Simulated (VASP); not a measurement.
# ZrPbO3 (Pm-3m) in VASP: single point with r2SCAN

Aim: the single point of ZrPbO3 with r2SCAN.

All numbers are computed with VASP 6.6.1; they aren't measurements. Logs are shortened: lines on timing, memory, paths and dates and some standing lists are left out, and cuts for length are marked.

## (1) The structure

It takes space group Pm-3m (No. 221, cubic). Conventional cell: a = 4.160 Å, b = 4.160 Å, c = 4.160 Å, α = 90.00°, β = 90.00°, γ = 90.00°. Zr (site symmetry m-3m) has 6 O at 2.08 Å as nearest neighbours. Pb (site symmetry m-3m) is surrounded by 12 O at 2.94 Å. Around O (site symmetry 4/mmm) lie 2 Zr at 2.08 Å.

The cell is a database's computed one.

## (2) Single point, r2SCAN

POSCAR

```
ZrPbO3
1.0
    4.1595504344      0.0000000000      0.0000000000
    0.0000000000      4.1595504344      0.0000000000
    0.0000000000      0.0000000000      4.1595504344
Zr Pb O
1 1 3
Direct
    0.0000000000      0.0000000000      0.0000000000
    0.5000000000      0.5000000000      0.5000000000
    0.5000000000      0.0000000000      0.0000000000
    0.0000000000      0.0000000000      0.5000000000
    0.0000000000      0.5000000000      0.0000000000
```

INCAR.step1

```
SYSTEM = ZrPbO3
PREC     = Accurate       ! precision mode
ENCUT    = 520            ! plane-wave cutoff, eV
ISMEAR   = 0              ! smearing method
SIGMA    = 0.05           ! smearing width, eV
LREAL    = .FALSE.        ! projectors in reciprocal space
LASPH    = .TRUE.         ! aspherical terms in the spheres
NELM     = 80             ! most SCF steps
NBANDS   = 30             ! bands
GGA      = PE             ! functional
ALGO     = Normal         ! electronic algorithm
EDIFF    = 1E-4           ! SCF threshold, eV
LWAVE    = .TRUE.         ! write WAVECAR
LCHARG   = .FALSE.        ! write CHGCAR
```

INCAR.step2

```
SYSTEM = ZrPbO3
PREC     = Accurate       ! precision mode
ENCUT    = 520            ! plane-wave cutoff, eV
EDIFF    = 1E-6           ! SCF threshold, eV
ISMEAR   = 0              ! smearing method
SIGMA    = 0.05           ! smearing width, eV
LREAL    = .FALSE.        ! projectors in reciprocal space
LASPH    = .TRUE.         ! aspherical terms in the spheres
NELM     = 80             ! most SCF steps
ALGO     = Normal         ! electronic algorithm
ISIF     = 2              ! what is computed and relaxed
LWAVE    = .FALSE.        ! write WAVECAR
LCHARG   = .FALSE.        ! write CHGCAR
METAGGA  = R2SCAN         ! meta-GGA
LMIXTAU  = .TRUE.       
NBANDS   = 30             ! bands
ISTART   = 1
```

KPOINTS

```
regular mesh
0
G
  6 6 6
  0 0 0
```

Potentials or basis: VASP PAW PBE potentials, release 64 (Zr_sv, Pb_d, O).

Launch:

```
> cat potpaw_PBE.64/Zr_sv/POTCAR potpaw_PBE.64/Pb_d/POTCAR potpaw_PBE.64/O/POTCAR > POTCAR
> cp INCAR.step1 INCAR
> mpirun -np 1 vasp_std > vasp.out
> cp INCAR.step2 INCAR
> mpirun -np 1 vasp_std > vasp.out
```

OUTCAR:

```text
SYSTEM = ZrPbO3
   PREC = Accurate
   ENCUT = 520
   EDIFF = 1E-6
   ISMEAR = 0
   LREAL = .FALSE.
   LASPH = .TRUE.
   NELM = 80
   ISIF = 2
   METAGGA = R2SCAN
   ISTART = 1

 ion  position               nearest neighbor table
   1  0.000  0.000  0.000-   3 2.08   4 2.08   5 2.08   4 2.08   5 2.08   3 2.08   2 3.60   2 3.60
                             2 3.60   2 3.60   2 3.60   2 3.60   2 3.60   2 3.60
   2  0.500  0.500  0.500-   3 2.94   4 2.94   5 2.94   3 2.94   5 2.94   3 2.94   4 2.94   3 2.94
                             4 2.94   5 2.94   5 2.94   4 2.94   1 3.60   1 3.60   1 3.60   1 3.60
   3  0.500  0.000  0.000-   1 2.08   1 2.08   2 2.94   2 2.94   2 2.94   2 2.94
   4  0.000  0.000  0.500-   1 2.08   1 2.08   2 2.94   2 2.94   2 2.94   2 2.94
   5  0.000  0.500  0.000-   1 2.08   1 2.08   2 2.94   2 2.94   2 2.94   2 2.94

  LATTYP: Found a simple cubic cell.
 ALAT       =     4.1595504344

  Lattice vectors:

 A1 = (   4.1595504344,   0.0000000000,   0.0000000000)
 A2 = (   0.0000000000,   4.1595504344,   0.0000000000)
 A3 = (   0.0000000000,   0.0000000000,   4.1595504344)

Analysis of symmetry for initial positions (statically):
=====================================================================
 Subroutine PRICEL returns:
 Original cell was already a primitive cell.

 Routine SETGRP: Setting up the symmetry group for a
 simple cubic supercell.

 Subroutine GETGRP returns: Found 48 space group operations
 (whereof 48 operations were pure point group operations)
 out of a pool of 48 trial point group operations.

The static configuration has the point symmetry O_h .

Analysis of symmetry for dynamics (positions and initial velocities):
=====================================================================
 Subroutine PRICEL returns:
 Original cell was already a primitive cell.

 Routine SETGRP: Setting up the symmetry group for a
 simple cubic supercell.

 Subroutine GETGRP returns: Found 48 space group operations
 (whereof 48 operations were pure point group operations)
 out of a pool of 48 trial point group operations.

The dynamic configuration has the point symmetry O_h .

 Subroutine INISYM returns: Found 48 space group operations
 (whereof 48 operations are pure point group operations),
 and found     1 'primitive' translations

----------------------------------------------------------------------------------------

                                     Primitive cell

  volume of cell :      71.9680

  direct lattice vectors                    reciprocal lattice vectors
     4.159550434  0.000000000  0.000000000     0.240410596  0.000000000  0.000000000
     0.000000000  4.159550434  0.000000000     0.000000000  0.240410596  0.000000000
     0.000000000  0.000000000  4.159550434     0.000000000  0.000000000  0.240410596

  length of vectors
     4.159550434  4.159550434  4.159550434     0.240410596  0.240410596  0.240410596

  position of ions in fractional coordinates (direct lattice)
     0.000000000  0.000000000  0.000000000
     0.500000000  0.500000000  0.500000000
     0.500000000  0.000000000  0.000000000
     0.000000000  0.000000000  0.500000000
     0.000000000  0.500000000  0.000000000

  ion indices of the primitive-cell ions
   primitive index   ion index
                 1           1
                 2           2
                 3           3
                 4           4
                 5           5

----------------------------------------------------------------------------------------

 KPOINTS: regular mesh

Automatic generation of k-mesh.
 Grid dimensions read from file:
 generate k-points for:    6    6    6

 Generating k-lattice:

  Cartesian coordinates                     Fractional coordinates (reciprocal lattice)
     0.040068433  0.000000000  0.000000000     0.166666667  0.000000000  0.000000000
     0.000000000  0.040068433  0.000000000     0.000000000  0.166666667  0.000000000
     0.000000000  0.000000000  0.040068433     0.000000000  0.000000000  0.166666667

  Length of vectors
     0.040068433  0.040068433  0.040068433

  Shift w.r.t. Gamma in fractional coordinates (k-lattice)
     0.000000000  0.000000000  0.000000000

 Subroutine IBZKPT returns following result:
 ===========================================

 Found     20 irreducible k-points:

 Following reciprocal coordinates:
            Coordinates               Weight
  0.000000  0.000000  0.000000      1.000000
  0.166667  0.000000  0.000000      6.000000
  0.333333  0.000000  0.000000      6.000000
  0.500000  0.000000  0.000000      3.000000
  0.166667  0.166667  0.000000     12.000000
  0.333333  0.166667  0.000000     24.000000
[... 12 lines left out ...]
  0.500000  0.500000  0.333333      6.000000
  0.500000  0.500000  0.500000      1.000000
   k-points           NKPTS =     20   k-points in BZ     NKDIM =     20   number of bands    NBANDS=     30
   number of dos      NEDOS =    301   number of ions     NIONS =      5
   total plane-waves  NPLWV =  32768
   dimension x,y,z NGX =    32 NGY =   32 NGZ =   32
   dimension x,y,z NGXF=    64 NGYF=   64 NGZF=   64
   ions per type =               1   1   3
   NGX,Y,Z   is equivalent  to a cutoff of  12.79, 12.79, 12.79 a.u.
   NGXF,Y,Z  is equivalent  to a cutoff of  25.58, 25.58, 25.58 a.u.
 SYSTEM =  ZrPbO3
   PREC   = accura    normal or accurate (medium, high low for compatibility)
   ISTART =      1    job   : 0-new  1-cont  2-samecut
   ICHARG =      0    charge: 1-file 2-atom 10-const
   ISPIN  =      1    spin polarized calculation?
   LNONCOLLINEAR =      F non collinear calculations
   LSORBIT =      F    spin-orbit coupling
   LASPH  =      T    aspherical Exc in radial PAW
   ENCUT  =  520.0 eV  38.22 Ry    6.18 a.u.   7.73  7.73  7.73*2*pi/ulx,y,z
   NELM   =     80;   NELMIN=  2; NELMDL=  0     # of ELM steps
   EDIFF  = 0.1E-05   stopping-criterion for ELM
   LREAL  =      F    real-space projection
   EDIFFG = 0.1E-04   stopping-criterion for IOM
   NSW    =      0    number of steps for IOM
   IBRION =     -1    ionic relax: 0-MD 1-quasi-New 2-CG
   NFREE  =      0    steps in history (QN), initial steepest desc. (CG)
   ISIF   =      2    stress and relaxation
   ISYM   =      2    0-nonsym 1-usesym 2-fastsym
   POTIM  = 0.5000    time-step for ionic-motion
   TEBEG  =    0.0;   TEEND  =   0.0 temperature during run
   PSTRESS=    0.0 pullay stress
   NELECT =      44.0000    total number of electrons
   NUPDOWN=      -1.0000    fix difference up-down
   EMIN   =  10.00;   EMAX   =-10.00  energy-range for DOS
   EFERMI =   0.00;   METHOD = LEGACY
   ISMEAR =     0;   SIGMA  =   0.05  broadening in eV -4-tet -1-fermi 0-gaus
   EFERMI_NEDOS =   21; number of points for ismear=-14 and -15
   IALGO  =     38    algorithm
   IMIX   =      4    mixing-type and parameters
     AMIX     =   0.40;   BMIX     =  1.00
     AMIX_MAG =   1.60;   BMIX_MAG =  1.00
  volume/ion in A,a.u.               =      14.39        97.13
  Fermi-wavevector in a.u.,A,eV,Ry     =   1.389460  2.625698 26.267389  1.930599
  Thomas-Fermi vector in A             =   2.513488
   LORBIT       =      0    0 simple, 1 ext, 2 COOP (PROOUT), +10 PAW based schemes
   METAGGA = R2SCAN    functional components
   LHFCALC =     F    Hartree Fock is set to
   AEXX    =    0.0000 exact exchange contribution
   IVDW    =     0    specifies the selected vdW correction
   LEPSILON=     F    determine dielectric tensor
   LRPA    =     F    only Hartree local field effects (RPA)
 non-spin polarized calculation
 Gauss-broadening in eV      SIGMA  =   0.05
  energy-cutoff  :      520.00
  volume of cell :       71.97
 maximum number of plane-waves:      1956
 NGX is ok and might be reduce to    32
   NGX = 15   NGY = 15   NGZ = 15

 number of electron      44.0000004 magnetization

 Free energy of the ion-electron system (eV)
  ---------------------------------------------------
  ext. energy  EPLUGINS =         0.00000000
  ---------------------------------------------------
  free energy    TOTEN  =      -110.36125189 eV

  energy without entropy =     -110.36125189  energy(sigma->0) =     -110.36125189

 E-fermi :   5.4481     XC(G=0): -11.5806

 val. band max:        5.1324629561   @ k =   0.5000   0.5000   0.0000
 cond. band min:       7.9746754543   @ k =   0.5000   0.0000   0.0000
 fundamental gap:      2.8422124982
 Fermi energy:         5.4481322792

 k-point     1 :       0.0000    0.0000    0.0000
  band No.  band energies     occupation
      1     -43.3113      2.00000
      2     -20.7687      2.00000
      3     -20.7687      2.00000
      4     -20.7687      2.00000
      5     -12.6030      2.00000
      6     -12.1851      2.00000
[... 22 lines left out ...]
     29      13.1987      0.00000
     30      13.1987      0.00000

 k-point     2 :       0.1667    0.0000    0.0000
  band No.  band energies     occupation
      1     -43.3103      2.00000
      2     -20.8530      2.00000
      3     -20.7670      2.00000
      4     -20.7670      2.00000
      5     -12.5007      2.00000
      6     -12.1568      2.00000
[... 22 lines left out ...]
     29      13.2324      0.00000
     30      14.1098      0.00000

 k-point     3 :       0.3333    0.0000    0.0000
  band No.  band energies     occupation
      1     -43.3081      2.00000
      2     -21.0126      2.00000
      3     -20.7637      2.00000
      4     -20.7637      2.00000
      5     -12.3909      2.00000
      6     -12.0941      2.00000
[... 22 lines left out ...]
     29      13.2822      0.00000
     30      15.4501      0.00000

 k-point     4 :       0.5000    0.0000    0.0000
  band No.  band energies     occupation
      1     -43.3071      2.00000
      2     -21.0883      2.00000
      3     -20.7620      2.00000
      4     -20.7620      2.00000
      5     -12.3518      2.00000
      6     -12.0591      2.00000
[... 22 lines left out ...]
     29      13.3011      0.00000
     30      15.9449      0.00000

 k-point     5 :       0.1667    0.1667    0.0000
  band No.  band energies     occupation
      1     -43.3092      2.00000
      2     -20.8523      2.00000
      3     -20.8499      2.00000
      4     -20.7653      2.00000
      5     -12.3943      2.00000
      6     -12.0216      2.00000
[... 22 lines left out ...]
     29      13.6763      0.00000
     30      14.5807      0.00000
[... 394 lines left out ...]
     29      16.9013      0.00000
     30      16.9013      0.00000

 k-point    18 :       0.5000    0.3333    0.3333
  band No.  band energies     occupation
      1     -43.3007      2.00000
      2     -21.0743      2.00000
      3     -20.9979      2.00000
      4     -20.9969      2.00000
      5     -11.6583      2.00000
      6     -11.5926      2.00000
[... 22 lines left out ...]
     29      16.6576      0.00000
     30      17.5948      0.00000

 k-point    19 :       0.5000    0.5000    0.3333
  band No.  band energies     occupation
      1     -43.2996      2.00000
      2     -21.0723      2.00000
      3     -21.0723      2.00000
      4     -20.9955      2.00000
      5     -11.6771      2.00000
      6     -11.4622      2.00000
[... 22 lines left out ...]
     29      16.4835      0.00000
     30      17.5450      0.00000

 k-point    20 :       0.5000    0.5000    0.5000
  band No.  band energies     occupation
      1     -43.2986      2.00000
      2     -21.0704      2.00000
      3     -21.0704      2.00000
      4     -21.0704      2.00000
      5     -11.5135      2.00000
      6     -11.5135      2.00000
[... 22 lines left out ...]
     29      16.4982      0.00000
     30      16.4982      0.00000

------------------------ aborting loop because EDIFF is reached ----------------------------------------

  FORCE on cell =-STRESS in cart. coord.  units (eV):
  Direction    XX          YY          ZZ          XY          YZ          ZX
  --------------------------------------------------------------------------------------
  -------------------------------------------------------------------------------------
  Total        0.1156817      0.1156817      0.1156817      0.0000000      0.0000000     -0.0000000
  in kB        2.5753495      2.5753495      2.5753495      0.0000000      0.0000000     -0.0000000
  external PRESSURE =       2.5753495 kB  Pullay stress =       0.0000000 kB

 VOLUME and BASIS-vectors are now :
 -----------------------------------------------------------------------------
  energy-cutoff  :      520.00
  volume of cell :       71.97
      direct lattice vectors                 reciprocal lattice vectors
     4.159550434  0.000000000  0.000000000     0.240410596  0.000000000  0.000000000
     0.000000000  4.159550434  0.000000000     0.000000000  0.240410596  0.000000000
     0.000000000  0.000000000  4.159550434     0.000000000  0.000000000  0.240410596

 POSITION                                       TOTAL-FORCE (eV/Angst)
 -----------------------------------------------------------------------------------
      0.00000      0.00000      0.00000         0.000000      0.000000      0.000000
      2.07978      2.07978      2.07978         0.000000      0.000000      0.000000
      2.07978      0.00000      0.00000         0.000000      0.000000      0.000000
      0.00000      0.00000      2.07978         0.000000      0.000000      0.000000
      0.00000      2.07978      0.00000         0.000000      0.000000      0.000000
 -----------------------------------------------------------------------------------
    total drift:                                0.000000      0.000000     -0.000000

  FREE ENERGIE OF THE ION-ELECTRON SYSTEM (eV)
  ---------------------------------------------------
  free  energy   TOTEN  =      -110.3612518900 eV

  energy  without entropy=     -110.3612518900  energy(sigma->0) =     -110.36125189
```

Run time: 82 s. Hardware: 1 thread of Intel Xeon Platinum 8488C (Sapphire Rapids), shared host; peak memory 0.21 GiB.

Results:

```
Free energy            : -110.3613 eV
Pressure               : 0.3 GPa
Band gap on the k mesh : 2.84 eV, indirect (least direct gap 2.88 eV)
```

Caveat: the PAW data sets were made with another functional, which shifts forces and pressure a little; spin-orbit coupling is left out, which as a rule narrows the gap of such compounds by several tenths of an eV. r2SCAN opens gaps a little over a GGA but as a rule still falls short of measured ones.
